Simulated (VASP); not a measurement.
# SBr: vacancies and antisites compared, part 6 of 23

Wanted: a map of the native defects of SBr, all in one supercell and at one level. The start is a cell from a database of measured crystal structures.

VASP 6.6.1, plane waves and PAW; the level of theory is named at each step.

So far. Step 6 (Relaxing the atoms): The run ended after 2 ionic steps, 0.000 eV below its first step, once the forces on the free atoms met EDIFFG = -0.03. Step 6 (Relaxing the atoms): Energy at zero smearing: -3.23149 eV.

### Step 7. Relaxing the atoms

This step: PBEsol; plane waves and PAW (S) (VASP 6.6.1).

System of this step: S8. The cell holds 8 atoms: 8 S. Cell: a = 14.000 Å, b = 14.500 Å, c = 11.000 Å, α = 90.0°, β = 90.0°, γ = 90.0°. Vacuum lies along a, b and c.

The reference for S is the S8 molecule, relaxed in a box at the cutoff of the large cell.

File INCAR:

```
SYSTEM = S
PREC = Normal
ENCUT = 300
EDIFF = 1E-05
NELM = 120
ISMEAR = 0
SIGMA = 0.01
LREAL = Auto
ALGO = Fast
GGA = PS
NBANDS = 32
LORBIT = 11
LWAVE = .FALSE.
LCHARG = .FALSE.
NCORE = 8
IBRION = 2
NSW = 30
ISIF = 2
EDIFFG = -0.03
POTIM = 0.4
MAXMIX = 40
ISYM = 0
```

File POSCAR:

```
S
1.0
   14.0000000000      0.0000000000      0.0000000000
    0.0000000000     14.5000000000      0.0000000000
    0.0000000000      0.0000000000     11.0000000000
S
8
Direct
    0.6692857100      0.5000000000      0.5454545500
    0.6197030800      0.6155753800      0.4545454500
    0.5000000000      0.6634482800      0.5454545500
    0.3802969200      0.6155753800      0.4545454500
    0.3307142900      0.5000000000      0.5454545500
    0.3802969200      0.3844246200      0.4545454500
    0.5000000000      0.3365517200      0.5454545500
    0.6197030800      0.3844246200      0.4545454500
```

File KPOINTS:

```
Automatic mesh
0
Gamma
1 1 1
0 0 0
```

PAW data sets: S (PBE family, release 64).

The run is started by

```sh
mpirun -np 8 vasp_gam
```

Log:

```text
[banner, memory and clock lines left out]
running    8 mpi-ranks, on    1 nodes
 distrk:  each k-point on    8 cores,    1 groups
 distr:  one band on    8 cores,    1 groups

 POSCAR found type information on POSCAR S
 POSCAR found :  1 types and       8 ions
 [... a notice as in an earlier step ...]

 [... a notice as in an earlier step ...]

 [... a notice as in an earlier step ...]

 LDA part: xc-table for (Slater+PW92), standard interpolation
 POSCAR, INCAR and KPOINTS ok, starting setup
 FFT: planning ... GRIDC
 FFT: planning ... GRID_SOFT
 FFT: planning ... GRID
 WAVECAR not read
 entering main loop
       N       E                     dE             d eps       ncg     rms          rms(c)
DAV:   1     0.377780452120E+03    0.37778E+03   -0.10525E+04    80   0.624E+02
DAV:   2     0.741026913174E+02   -0.30368E+03   -0.28883E+03   120   0.130E+02
DAV:   3    -0.282527330560E+02   -0.10236E+03   -0.10194E+03    88   0.864E+01
DAV:   4    -0.350724294612E+02   -0.68197E+01   -0.67103E+01    80   0.274E+01
DAV:   5    -0.351825007288E+02   -0.11007E+00   -0.10907E+00    88   0.380E+00    0.298E+01
RMM:   6    -0.348932746196E+02    0.28923E+00   -0.12236E-01    64   0.160E+00    0.177E+01
RMM:   7    -0.347650799426E+02    0.12819E+00   -0.33028E-01    64   0.250E+00    0.414E-01
RMM:   8    -0.347682857535E+02   -0.32058E-02   -0.38031E-02    68   0.103E+00    0.383E-01
RMM:   9    -0.347693682480E+02   -0.10825E-02   -0.93538E-03    70   0.417E-01    0.995E-02
RMM:  10    -0.347700374903E+02   -0.66924E-03   -0.18150E-03    82   0.197E-01    0.124E-01
RMM:  11    -0.347713280585E+02   -0.12906E-02   -0.28774E-04    65   0.676E-02    0.598E-02
RMM:  12    -0.347718847419E+02   -0.55668E-03   -0.13599E-04    55   0.395E-02    0.432E-02
RMM:  13    -0.347729394001E+02   -0.10547E-02   -0.46876E-04    60   0.543E-02    0.255E-02
RMM:  14    -0.347729801671E+02   -0.40767E-04   -0.28145E-05    49   0.224E-02    0.243E-02
RMM:  15    -0.347733063592E+02   -0.32619E-03   -0.41457E-05    56   0.198E-02    0.216E-02
RMM:  16    -0.347735041892E+02   -0.19783E-03   -0.15268E-05    41   0.120E-02    0.476E-03
RMM:  17    -0.347736816254E+02   -0.17744E-03   -0.11342E-05    35   0.914E-03    0.306E-03
RMM:  18    -0.347737738959E+02   -0.92271E-04   -0.99486E-06    34   0.809E-03    0.392E-03
RMM:  19    -0.347737972490E+02   -0.23353E-04   -0.32057E-06    26   0.540E-03    0.156E-03
RMM:  20    -0.347738069585E+02   -0.97095E-05   -0.18023E-06    26   0.470E-03
   1 F= -.34773807E+02 E0= -.34773807E+02  d E =-.347738E+02
 curvature:   0.00 expect dE= 0.000E+00 dE for cont linesearch  0.000E+00
 trial: gam= 0.00000 g(F)=  0.730E-01 g(S)=  0.000E+00 ort = 0.000E+00 (trialstep = 0.100E+01)
 search vector abs. value=  0.730E-01
 bond charge predicted
       N       E                     dE             d eps       ncg     rms          rms(c)
DAV:   1    -0.347921750797E+02   -0.18378E-01   -0.31557E+00    72   0.731E+00    0.211E+00
RMM:   2    -0.348086540807E+02   -0.16479E-01   -0.18070E-01    64   0.215E+00    0.146E+00
RMM:   3    -0.348086232016E+02    0.30879E-04   -0.49926E-02    65   0.108E+00    0.280E-01
RMM:   4    -0.348091715529E+02   -0.54835E-03   -0.74453E-03    68   0.485E-01    0.262E-01
RMM:   5    -0.348093585734E+02   -0.18702E-03   -0.21548E-03    65   0.244E-01    0.866E-02
RMM:   6    -0.348092179571E+02    0.14062E-03   -0.55129E-04    69   0.120E-01    0.804E-02
RMM:   7    -0.348096773638E+02   -0.45941E-03   -0.62889E-04    64   0.887E-02    0.286E-02
RMM:   8    -0.348099762641E+02   -0.29890E-03   -0.89951E-05    60   0.502E-02    0.167E-02
RMM:   9    -0.348101021607E+02   -0.12590E-03   -0.33133E-05    48   0.259E-02    0.147E-02
RMM:  10    -0.348101444700E+02   -0.42309E-04   -0.11886E-05    41   0.139E-02    0.758E-03
RMM:  11    -0.348102167945E+02   -0.72324E-04   -0.97453E-06    41   0.953E-03    0.528E-03
RMM:  12    -0.348102468109E+02   -0.30016E-04   -0.72786E-06    37   0.711E-03    0.277E-03
RMM:  13    -0.348102642294E+02   -0.17419E-04   -0.46542E-06    28   0.533E-03    0.367E-03
RMM:  14    -0.348102665781E+02   -0.23487E-05   -0.85795E-07    21   0.382E-03
   2 F= -.34810267E+02 E0= -.34810267E+02  d E =-.364596E-01
 trial-energy change:   -0.036460  1 .order   -0.035875   -0.073040    0.001290
 step:   0.9834(harm=  0.9826)  dis= 0.01702  next Energy=   -34.810277 (dE=-0.365E-01)
 reached required accuracy - stopping structural energy minimisation
```

Run time: 3.8 s. Hardware: 8 MPI ranks of Intel Xeon 6975P-C (Granite Rapids), shared host; peak memory 1.2 GiB.

From OUTCAR (step 7):

```text
   k-points           NKPTS =      1   k-points in BZ     NKDIM =      1   number of bands    NBANDS=     32

   ENCUT  =  300.0 eV  22.05 Ry    4.70 a.u.  19.77 20.48 15.53*2*pi/ulx,y,z

   NELECT =      48.0000    total number of electrons

 E-fermi :  -5.7005

 k-point     1 :       0.0000    0.0000    0.0000
  band No.  band energies     occupation
    ...
     20      -6.1354      2.00000
     21      -6.1346      2.00000
     22      -5.8712      2.00000
     23      -5.8708      2.00000
     24      -5.7516      2.00000
     25      -2.3773      0.00000
     26      -2.3759      0.00000
     27      -2.0353      0.00000
     28      -1.1811      0.00000
     29      -1.1788      0.00000
    ...

  Total       -0.5425719     -0.5515785     -0.5452991     -0.0000173     -0.0002045      0.0000815
  in kB       -0.3892953     -0.3957575     -0.3912521     -0.0000124     -0.0001467      0.0000585
  external PRESSURE =      -0.3921016 kB  Pullay stress =       0.0000000 kB

 POSITION                                       TOTAL-FORCE (eV/Angst)
 -----------------------------------------------------------------------------------
      9.36296      7.25001      5.98290         0.004377     -0.000186      0.008020
      8.67052      8.92072      5.01730         0.004310     -0.000668     -0.007831
      7.00000      9.61270      5.98250         0.000186      0.004998      0.007528
      5.32948      8.92072      5.01730        -0.004539     -0.000709     -0.007777
      4.63703      7.25000      5.98290        -0.004348      0.000088      0.008020
      5.32948      5.57927      5.01730        -0.004512      0.000676     -0.007786
      7.00000      4.88730      5.98249        -0.000058     -0.005041      0.007493
      8.67052      5.57927      5.01730         0.004584      0.000842     -0.007667
 -----------------------------------------------------------------------------------
    total drift:                               -0.000241     -0.000380      0.006913

  FREE ENERGIE OF THE ION-ELECTRON SYSTEM (eV)
  ---------------------------------------------------
  free  energy   TOTEN  =       -34.8102665781 eV

  energy  without entropy=      -34.8102665781  energy(sigma->0) =      -34.81026658

[... 2 parts as in an earlier step ...]

[... 6 further parts left out ...]
```

CONTCAR:

```
S
   1.00000000000000
    14.0000000000000000    0.0000000000000000    0.0000000000000000
     0.0000000000000000   14.5000000000000000    0.0000000000000000
     0.0000000000000000    0.0000000000000000   11.0000000000000000
  S
     8
Direct
     0.6687830559533814    0.5000006123277480    0.5439001616522472
     0.6193230949679011    0.6152220103840620    0.4561184251770785
     0.4999996622244494    0.6629447384672754    0.5438633360857762
     0.3806773398982636    0.6152223968948801    0.4561185998495473
     0.3312167614441036    0.5000000471135463    0.5438999790142772
     0.3806773747674697    0.3847775146986978    0.4561184362626151
     0.5000001075704956    0.3370553847503863    0.5438630670083618
     0.6193226031739358    0.3847772953634043    0.4561179949500966
```

Relaxation path:

| step | energy less that of the first step (eV) | largest force (eV/Å) |
| --- | --- | --- |
| 1 | 0.0000 | 0.4915 |
| 2 | -0.0365 | 0.0091 |

The atoms that moved most (Å):

| atom | dx | dy | dz | length |
| --- | --- | --- | --- | --- |
| S7 | 0.000 | 0.007 | -0.018 | 0.019 |
| S3 | 0.000 | -0.007 | -0.018 | 0.019 |
| S4 | 0.005 | -0.005 | 0.017 | 0.019 |
| S6 | 0.005 | 0.005 | 0.017 | 0.019 |
| S2 | -0.005 | -0.005 | 0.017 | 0.019 |
| S8 | -0.005 | 0.005 | 0.017 | 0.019 |
| S5 | 0.007 | 0.000 | -0.017 | 0.018 |
| S1 | -0.007 | 0.000 | -0.017 | 0.018 |

The relaxed structure:

```xyz
8
Lattice="14.0000 0.0000 0.0000 0.0000 14.5000 0.0000 0.0000 0.0000 11.0000" Properties=species:S:1:pos:R:3
S     9.3630    7.2500    5.9829
S     8.6705    8.9207    5.0173
S     7.0000    9.6127    5.9825
S     5.3295    8.9207    5.0173
S     4.6370    7.2500    5.9829
S     5.3295    5.5793    5.0173
S     7.0000    4.8873    5.9825
S     8.6705    5.5793    5.0173
```

Numbers from this step:

| Property | Result |
| --- | --- |
| electronic cycles | 34 |
| electrons | 48 |
| free energy (TOTEN) | -34.81 eV |
| gap between the highest filled and lowest empty level | 3.374 eV |

The run ended after 2 ionic steps, 0.036 eV below its first step, once the forces on the free atoms met EDIFFG = -0.03.

Energy at zero smearing: -34.81027 eV.

(Part 6 of 23 ends here.)

[Lines on the potential files, build, host, timing and source positions are cut from VASP's logs without a mark.]

[Logs are printed without paths, hosts, clocks, repeated set-up lines and the standing remarks that a program may print on its own settings, such as how far it seeks lower states.]

[Hosts, paths, dates, database ids (printed as entryN), source tags and the programs' standing remarks are cut or masked in the printed files.]

[In band tables of VASP the shares of atoms and orbitals are scaled to a sum of 1 inside the atoms' spheres.]

[Runs that stopped without an error message from VASP are left out.]
